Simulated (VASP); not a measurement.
# GaIr (P4/mmm) in VASP: notebook

The runs below take GaIr through single point, with PBEsol.

All numbers are computed with VASP 6.6.1; they aren't measurements. Logs are shortened: lines on timing, memory, paths and dates and some standing lists are left out, and cuts for length are marked.

**1. The cell of the first run**

The structure is tetragonal, space group P4/mmm (No. 123). The conventional cell has a = 3.004 Å, b = 3.004 Å, c = 2.779 Å, α = 90.00°, β = 90.00°, γ = 90.00°. Within 3.3 Å of Ga (site symmetry 4/mmm) lie 8 Ir at 2.54 Å and 6 Ga at 2.78 to 3.00 Å. Ir (site symmetry 4/mmm) has 8 Ga at 2.54 Å and 6 Ir at 2.78 to 3.00 Å within 3.3 Å.

**2. Single point, PBEsol (strain -0.0750 x Voigt [1, 0, 0, 0, 0, 0])**

Contents of INCAR:

```
SYSTEM = GaIr
PREC = Accurate
ENCUT = 520
EDIFF = 1E-6
ISMEAR = 0
SIGMA = 0.15
LREAL = .False.
LASPH = .True.
NELM = 60
ALGO = Fast
ISIF = 2
LWAVE = .False.
LCHARG = .True.
GGA = PS
LELF = .True.
LVHAR = .True.
NBANDS = 18
```

Contents of KPOINTS:

```
regular mesh
0
Gamma
  16 16 16
  0 0 0
```

Contents of POSCAR:

```
GaIr
1.0
    2.7787000000      0.0000000000      0.0000000000
    0.0000000000      3.0040000000      0.0000000000
    0.0000000000      0.0000000000      3.0040000000
Ga Ir
1 1
Direct
    0.0000000000      0.0000000000      0.0000000000
    0.5000000000      0.5000000000      0.5000000000
```

Potentials or basis: VASP PAW PBE potentials, release 64 (Ga_d, Ir).

The run is started by

```console
$ cat potpaw_PBE.64/Ga_d/POTCAR potpaw_PBE.64/Ir/POTCAR > POTCAR
$ mpirun -np 1 vasp_std > vasp.out
```

OUTCAR:

```text
SYSTEM = GaIr
   PREC = Accurate
   ENCUT = 520
   EDIFF = 1E-6
   ISMEAR = 0
   LREAL = .False.
   LASPH = .True.
   NELM = 60
   ISIF = 2
   GGA = PS

 ion  position               nearest neighbor table
   1  0.000  0.000  0.000-   2 2.54   2 2.54   2 2.54   2 2.54   2 2.54   2 2.54   2 2.54   2 2.54

   2  0.500  0.500  0.500-   1 2.54   1 2.54   1 2.54   1 2.54   1 2.54   1 2.54   1 2.54   1 2.54

  LATTYP: Found a simple tetragonal cell.
 ALAT       =     3.0040000000
 C/A-ratio  =     0.9250000000

  Lattice vectors:

 A1 = (   0.0000000000,   3.0040000000,   0.0000000000)
 A2 = (   0.0000000000,   0.0000000000,   3.0040000000)
 A3 = (   2.7787000000,   0.0000000000,   0.0000000000)

Analysis of symmetry for initial positions (statically):
=====================================================================
 Subroutine PRICEL returns:
 Original cell was already a primitive cell.

 Routine SETGRP: Setting up the symmetry group for a
 simple tetragonal supercell.

 Subroutine GETGRP returns: Found 16 space group operations
 (whereof 16 operations were pure point group operations)
 out of a pool of 16 trial point group operations.

The static configuration has the point symmetry D_4h.

Analysis of symmetry for dynamics (positions and initial velocities):
=====================================================================
 Subroutine PRICEL returns:
 Original cell was already a primitive cell.

 Routine SETGRP: Setting up the symmetry group for a
 simple tetragonal supercell.

 Subroutine GETGRP returns: Found 16 space group operations
 (whereof 16 operations were pure point group operations)
 out of a pool of 16 trial point group operations.

The dynamic configuration has the point symmetry D_4h.

 Subroutine INISYM returns: Found 16 space group operations
 (whereof 16 operations are pure point group operations),
 and found     1 'primitive' translations

----------------------------------------------------------------------------------------

                                     Primitive cell

  volume of cell :      25.0750

  direct lattice vectors                    reciprocal lattice vectors
     2.778700000  0.000000000  0.000000000     0.359880520  0.000000000  0.000000000
     0.000000000  3.004000000  0.000000000     0.000000000  0.332889481  0.000000000
     0.000000000  0.000000000  3.004000000     0.000000000  0.000000000  0.332889481

  length of vectors
     2.778700000  3.004000000  3.004000000     0.359880520  0.332889481  0.332889481

[... 76 lines left out ...]
   LSORBIT =      F    spin-orbit coupling
   LASPH  =      T    aspherical Exc in radial PAW
   ENCUT  =  520.0 eV  38.22 Ry    6.18 a.u.   5.17  5.59  5.59*2*pi/ulx,y,z
   NELM   =     60;   NELMIN=  2; NELMDL= -5     # of ELM steps
   EDIFF  = 0.1E-05   stopping-criterion for ELM
   LREAL  =      F    real-space projection
   EDIFFG = 0.1E-04   stopping-criterion for IOM
   NSW    =      0    number of steps for IOM
   IBRION =     -1    ionic relax: 0-MD 1-quasi-New 2-CG
   NFREE  =      0    steps in history (QN), initial steepest desc. (CG)
   ISIF   =      2    stress and relaxation
   ISYM   =      2    0-nonsym 1-usesym 2-fastsym
   POTIM  = 0.5000    time-step for ionic-motion
   TEBEG  =    0.0;   TEEND  =   0.0 temperature during run
   PSTRESS=    0.0 pullay stress
   NELECT =      22.0000    total number of electrons
   NUPDOWN=      -1.0000    fix difference up-down
   EMIN   =  10.00;   EMAX   =-10.00  energy-range for DOS
   EFERMI =   0.00;   METHOD = LEGACY
   ISMEAR =     0;   SIGMA  =   0.15  broadening in eV -4-tet -1-fermi 0-gaus
   EFERMI_NEDOS =   21; number of points for ismear=-14 and -15
   IALGO  =     68    algorithm
   IMIX   =      4    mixing-type and parameters
     AMIX     =   0.40;   BMIX     =  1.00
     AMIX_MAG =   1.60;   BMIX_MAG =  1.00
  volume/ion in A,a.u.               =      12.54        84.61
  Fermi-wavevector in a.u.,A,eV,Ry     =   1.567239  2.961652 33.419146  2.456238
  Thomas-Fermi vector in A             =   2.669448
   LORBIT       =      0    0 simple, 1 ext, 2 COOP (PROOUT), +10 PAW based schemes
   GGA     = PS    functional components
   LHFCALC =     F    Hartree Fock is set to
   AEXX    =    0.0000 exact exchange contribution
   IVDW    =     0    specifies the selected vdW correction
   LEPSILON=     F    determine dielectric tensor
   LRPA    =     F    only Hartree local field effects (RPA)
 non-spin polarized calculation
 RMM-DIIS sequential band-by-band and
 Gauss-broadening in eV      SIGMA  =   0.15
  energy-cutoff  :      520.00
  volume of cell :       25.08
 maximum number of plane-waves:       703
 NGX is ok and might be reduce to    24
   NGX = 11   NGY = 11   NGZ = 11

 number of electron      22.0000005 magnetization

 Free energy of the ion-electron system (eV)
  ---------------------------------------------------
  ext. energy  EPLUGINS =         0.00000000
  ---------------------------------------------------
  free energy    TOTEN  =       -13.71035400 eV

  energy without entropy =      -13.70012688  energy(sigma->0) =      -13.70524044

 E-fermi :  11.1327     XC(G=0): -14.1209

 val. band max:       11.1298429497   @ k =   0.0000   0.3125   0.0625
 cond. band min:      11.1327280603   @ k =   0.0625   0.5000   0.1250
 fundamental gap:      0.0028851106
 Fermi energy:        11.1327083114

 k-point     1 :       0.0000    0.0000    0.0000
  band No.  band energies     occupation
      1      -4.7029      2.00000
      2      -4.6209      2.00000
      3      -4.3396      2.00000
      4      -4.2833      2.00000
      5      -4.2833      2.00000
      6      -2.6932      2.00000
[... 481 lines left out ...]
      5      -4.3076      2.00000
      6      -0.2012      2.00000
[... 10 lines left out ...]
     17      25.6600      0.00000
     18      27.3036      0.00000

 [... further k-points ...]
[... 5 lines left out ...]
  --------------------------------------------------------------------------------------
  -------------------------------------------------------------------------------------
  Total        6.8079531      3.8568964      3.8568964      0.0000000      0.0000000     -0.0000000
  in kB      434.9963602    246.4376401    246.4376401      0.0000000      0.0000000     -0.0000000
  external PRESSURE =     309.2905468 kB  Pullay stress =       0.0000000 kB

 VOLUME and BASIS-vectors are now :
 -----------------------------------------------------------------------------
  energy-cutoff  :      520.00
  volume of cell :       25.08
      direct lattice vectors                 reciprocal lattice vectors
     2.778700000  0.000000000  0.000000000     0.359880520  0.000000000  0.000000000
     0.000000000  3.004000000  0.000000000     0.000000000  0.332889481  0.000000000
     0.000000000  0.000000000  3.004000000     0.000000000  0.000000000  0.332889481

 POSITION                                       TOTAL-FORCE (eV/Angst)
 -----------------------------------------------------------------------------------
      0.00000      0.00000      0.00000         0.000000      0.000000      0.000000
      1.38935      1.50200      1.50200         0.000000      0.000000      0.000000
 -----------------------------------------------------------------------------------
    total drift:                                0.000000      0.000000      0.000000

  FREE ENERGIE OF THE ION-ELECTRON SYSTEM (eV)
  ---------------------------------------------------
  free  energy   TOTEN  =       -13.7103540010 eV

  energy  without entropy=      -13.7001268792  energy(sigma->0) =      -13.70524044
```

Wall time 3.1 min (1 thread of Oxide Virtual Turin-like, shared host); peak memory 0.27 GiB.

Results:

* Free energy: -13.7104 eV
* Pressure: 30.9 GPa
* Band gap on the k mesh: zero (bands 11 and 12 overlap by 1.29 eV)

Stress tensor (GPa, compression positive):
```
43.50  0.00  0.00
 0.00 24.64  0.00
 0.00  0.00 24.64
```

Levels at points of the mesh, in eV from the Fermi level:
| k point | band 8 | band 9 | band 10 | band 11 | band 12 | band 13 | band 14 | band 15 |
| --- | --- | --- | --- | --- | --- | --- | --- | --- |
| (0.00, 0.00, 0.00) | -5.64 | -1.79 | -1.18 | -1.18 | 3.20 | 3.20 | 5.82 | 10.23 |
| (0.50, 0.00, 0.00) | -5.11 | -4.36 | -4.36 | -1.68 | 1.72 | 8.63 | 11.56 | 11.56 |
| (0.00, 0.50, 0.00) | -5.56 | -4.35 | -3.18 | -1.17 | -0.04 | 8.63 | 11.18 | 11.44 |
| (0.50, 0.50, 0.00) | -3.91 | -3.31 | -3.20 | -2.84 | 0.12 | 4.21 | 4.36 | 8.30 |
| (0.00, 0.50, 0.50) | -4.08 | -4.08 | -2.25 | -2.25 | -0.39 | 2.58 | 4.17 | 10.28 |
| (0.50, 0.50, 0.50) | -7.32 | -1.37 | -0.18 | 0.46 | 3.66 | 3.66 | 3.97 | 7.15 |

Caveat: the cell differs from its parent crystal (strain -0.0750 x Voigt [1, 0, 0, 0, 0, 0]); the stress differs along the axes, from 25 to 43 GPa; the PAW data sets were made with another functional, which shifts forces and pressure a little; spin-orbit coupling is left out, which moves the levels of the heavy elements.

**3. Single point, PBEsol (strain -0.0500 x Voigt [1, 0, 0, 0, 0, 0])**

Contents of INCAR:

```
PREC = Accurate
ENCUT = 520
EDIFF = 1E-6
ISMEAR = 0
SIGMA = 0.15
LREAL = False
LASPH = True
NELM = 100
ALGO = Fast
ISIF = 2
LWAVE = False
LCHARG = False
GGA = PS
NBANDS = 18
```

Contents of KPOINTS:

```
regular mesh
0
Gamma
  16 16 16
```

Edit POSCAR of step 2 so:

```diff
@@ -2,3 +2,3 @@
 1.0
-    2.7787000000      0.0000000000      0.0000000000
+    2.8538000000      0.0000000000      0.0000000000
     0.0000000000      3.0040000000      0.0000000000
```

Potentials or basis: VASP PAW PBE potentials, release 64 (Ga_d, Ir).

The run is started by

```console
$ cat potpaw_PBE.64/Ga_d/POTCAR potpaw_PBE.64/Ir/POTCAR > POTCAR
$ mpirun -np 1 vasp_std > vasp.out
```

OUTCAR:

```text
PREC = Accurate
   ENCUT = 520
   EDIFF = 1E-6
   ISMEAR = 0
   LREAL = False
   LASPH = True
   NELM = 100
   ISIF = 2
   GGA = PS

 ion  position               nearest neighbor table
   1  0.000  0.000  0.000-   2 2.56   2 2.56   2 2.56   2 2.56   2 2.56   2 2.56   2 2.56   2 2.56

   2  0.500  0.500  0.500-   1 2.56   1 2.56   1 2.56   1 2.56   1 2.56   1 2.56   1 2.56   1 2.56

  LATTYP: Found a simple tetragonal cell.
 ALAT       =     3.0040000000
 C/A-ratio  =     0.9500000000

  Lattice vectors:

[... 193 lines left out ...]
      5      -4.6372      2.00000
      6      -2.8232      2.00000
[... 481 lines left out ...]
      5      -4.6461      2.00000
      6      -0.4409      2.00000
[... 10 lines left out ...]
     17      24.7982      0.00000
     18      26.6774      0.00000

 [... further k-points ...]
[... 5 lines left out ...]
  --------------------------------------------------------------------------------------
  -------------------------------------------------------------------------------------
  Total        4.3954471      2.7614931      2.7614931      0.0000000      0.0000000      0.0000000
  in kB      273.4577587    171.8031630    171.8031630      0.0000000      0.0000000      0.0000000
  external PRESSURE =     205.6880282 kB  Pullay stress =       0.0000000 kB

 VOLUME and BASIS-vectors are now :
 -----------------------------------------------------------------------------
  energy-cutoff  :      520.00
  volume of cell :       25.75
      direct lattice vectors                 reciprocal lattice vectors
     2.853800000  0.000000000  0.000000000     0.350409980  0.000000000  0.000000000
     0.000000000  3.004000000  0.000000000     0.000000000  0.332889481  0.000000000
     0.000000000  0.000000000  3.004000000     0.000000000  0.000000000  0.332889481

 POSITION                                       TOTAL-FORCE (eV/Angst)
 -----------------------------------------------------------------------------------
      0.00000      0.00000      0.00000         0.000000      0.000000      0.000000
      1.42690      1.50200      1.50200         0.000000      0.000000      0.000000
 -----------------------------------------------------------------------------------
    total drift:                                0.000000      0.000000      0.000000

  FREE ENERGIE OF THE ION-ELECTRON SYSTEM (eV)
  ---------------------------------------------------
  free  energy   TOTEN  =       -13.8587837032 eV

  energy  without entropy=      -13.8486640462  energy(sigma->0) =      -13.85372387
```

stdout:

```text
POSCAR found type information on POSCAR GaIr
 POSCAR found :  2 types and       2 ions
 scaLAPACK will be used
 -----------------------------------------------------------------------------
|                                                                             |
|                                                                             |
|     You enforced a specific xc type in the INCAR file but a different       |
|     I HOPE YOU KNOW WHAT YOU ARE DOING!                                     |
|                                                                             |
 -----------------------------------------------------------------------------

 LDA part: xc-table for (Slater+PW92), standard interpolation
 POSCAR, INCAR and KPOINTS ok, starting setup
 FFT: planning ... GRIDC
 FFT: planning ... GRID_SOFT
 FFT: planning ... GRID
 WAVECAR not read
 entering main loop
WARNING in EDDRMM: call to ZHEGV failed, returncode =   8  4     15
WARNING in EDDRMM: call to ZHEGV failed, returncode =   6  3     15
```

Wall time 3.9 min (1 thread of Oxide Virtual Turin-like, shared host); peak memory 0.27 GiB.

What came out:

```
Free energy            : -13.8588 eV
Pressure               : 20.6 GPa
Band gap on the k mesh : zero (bands 11 and 12 overlap by 1.09 eV)
```

Levels at points of the mesh, in eV from the Fermi level:
```
           k point  band 8  band 9  band 10  band 11  band 12  band 13  band 14  band 15
(0.00, 0.00, 0.00)   -5.56   -1.72    -1.35    -1.35     3.37     3.37     5.05    10.02
(0.50, 0.00, 0.00)   -5.10   -4.17    -4.17    -1.64     1.14     8.62    11.49    11.49
(0.00, 0.50, 0.00)   -5.38   -4.16    -3.43    -1.32     0.03     8.68    11.24    11.27
(0.50, 0.50, 0.00)   -3.83   -3.44    -3.05    -2.83    -0.01     3.63     4.06     8.29
(0.00, 0.50, 0.50)   -3.93   -3.93    -2.46    -2.46    -0.36     2.65     3.95     9.54
(0.50, 0.50, 0.50)   -7.20   -1.53    -0.19     0.24     3.55     3.55     3.72     7.02
```

Caveat: the cell differs from its parent crystal (strain -0.0500 x Voigt [1, 0, 0, 0, 0, 0]); the stress differs along the axes, from 17 to 27 GPa; the PAW data sets were made with another functional, which shifts forces and pressure a little; spin-orbit coupling is left out, which moves the levels of the heavy elements.

**4. Single point, PBEsol (strain -0.0250 x Voigt [1, 0, 0, 0, 0, 0])**

Contents of INCAR:

```
PREC = Accurate
ENCUT = 520
EDIFF = 1E-6
ISMEAR = 0
SIGMA = 0.15
LREAL = F
LASPH = T
NELM = 60
ALGO = Fast
ISIF = 2
LWAVE = F
LCHARG = F
GGA = PS
NBANDS = 18
```

KPOINTS is that of step 3.

Edit POSCAR of step 3 so:

```diff
@@ -2,3 +2,3 @@
 1.0
-    2.8538000000      0.0000000000      0.0000000000
+    2.9289000000      0.0000000000      0.0000000000
     0.0000000000      3.0040000000      0.0000000000
```

The run is started by

```console
$ cat potpaw_PBE.64/Ga_d/POTCAR potpaw_PBE.64/Ir/POTCAR > POTCAR
$ mpirun -np 1 vasp_std > vasp.out
```

Wall time 3.1 min (1 thread of Oxide Virtual Turin-like, shared host); peak memory 0.27 GiB.

It converged, with:

```yaml
Free_energy: -13.9463 eV
Pressure: 11.9 GPa
Band_gap_on_the_k_mesh: zero (bands 11 and 12 overlap by 0.88 eV)
```

Stress tensor (GPa, compression positive):
```
14.47  0.00  0.00
 0.00 10.55  0.00
 0.00  0.00 10.55
```

Levels at points of the mesh, in eV from the Fermi level:
```
           k point  band 9  band 10  band 11  band 12  band 13  band 14
(0.00, 0.00, 0.00)   -1.64    -1.47    -1.47     3.55     3.55     4.36
(0.50, 0.00, 0.00)   -3.98    -3.98    -1.58     0.63     8.63    11.24
(0.00, 0.50, 0.00)   -3.97    -3.62    -1.43     0.10     8.70    11.11
(0.50, 0.50, 0.00)   -3.54    -2.90    -2.80    -0.13     3.18     3.78
(0.00, 0.50, 0.50)   -3.77    -2.62    -2.62    -0.31     2.73     3.73
(0.50, 0.50, 0.50)   -1.66    -0.17     0.04     3.46     3.46     3.53
```

Caveat: the cell differs from its parent crystal (strain -0.0250 x Voigt [1, 0, 0, 0, 0, 0]); the cell stands under pressure; the PAW data sets were made with another functional, which shifts forces and pressure a little; spin-orbit coupling is left out, which moves the levels of the heavy elements.

**5. Overview**

| cell | gap on the mesh (eV) | pressure (GPa) |
| --- | --- | --- |
| a = 2.779, b = 3.004, c = 3.004 Å, 2 atoms | none | 30.9 |
| a = 2.854, b = 3.004, c = 3.004 Å, 2 atoms | none | 20.6 |
| a = 2.929, b = 3.004, c = 3.004 Å, 2 atoms | none | 11.9 |

Alike in all rows: task single point; level PBEsol; potentials or basis VASP PAW PBE potentials, release 64 (Ga_d, Ir); no spin polarisation; k mesh 16 × 16 × 16; cutoff (eV) 520; smearing gaussian 0.15 eV.

Caveats: the PAW data sets were made with another functional, which shifts forces and pressure a little; spin-orbit coupling is left out, which moves the levels of the heavy elements; the stress differs along the axes, from 25 to 43 GPa (at least some runs); the stress differs along the axes, from 17 to 27 GPa (at least some runs); the cell stands under pressure (at least some runs).

Total energies depend on the potentials used, so only differences within one code and one set of settings carry meaning.
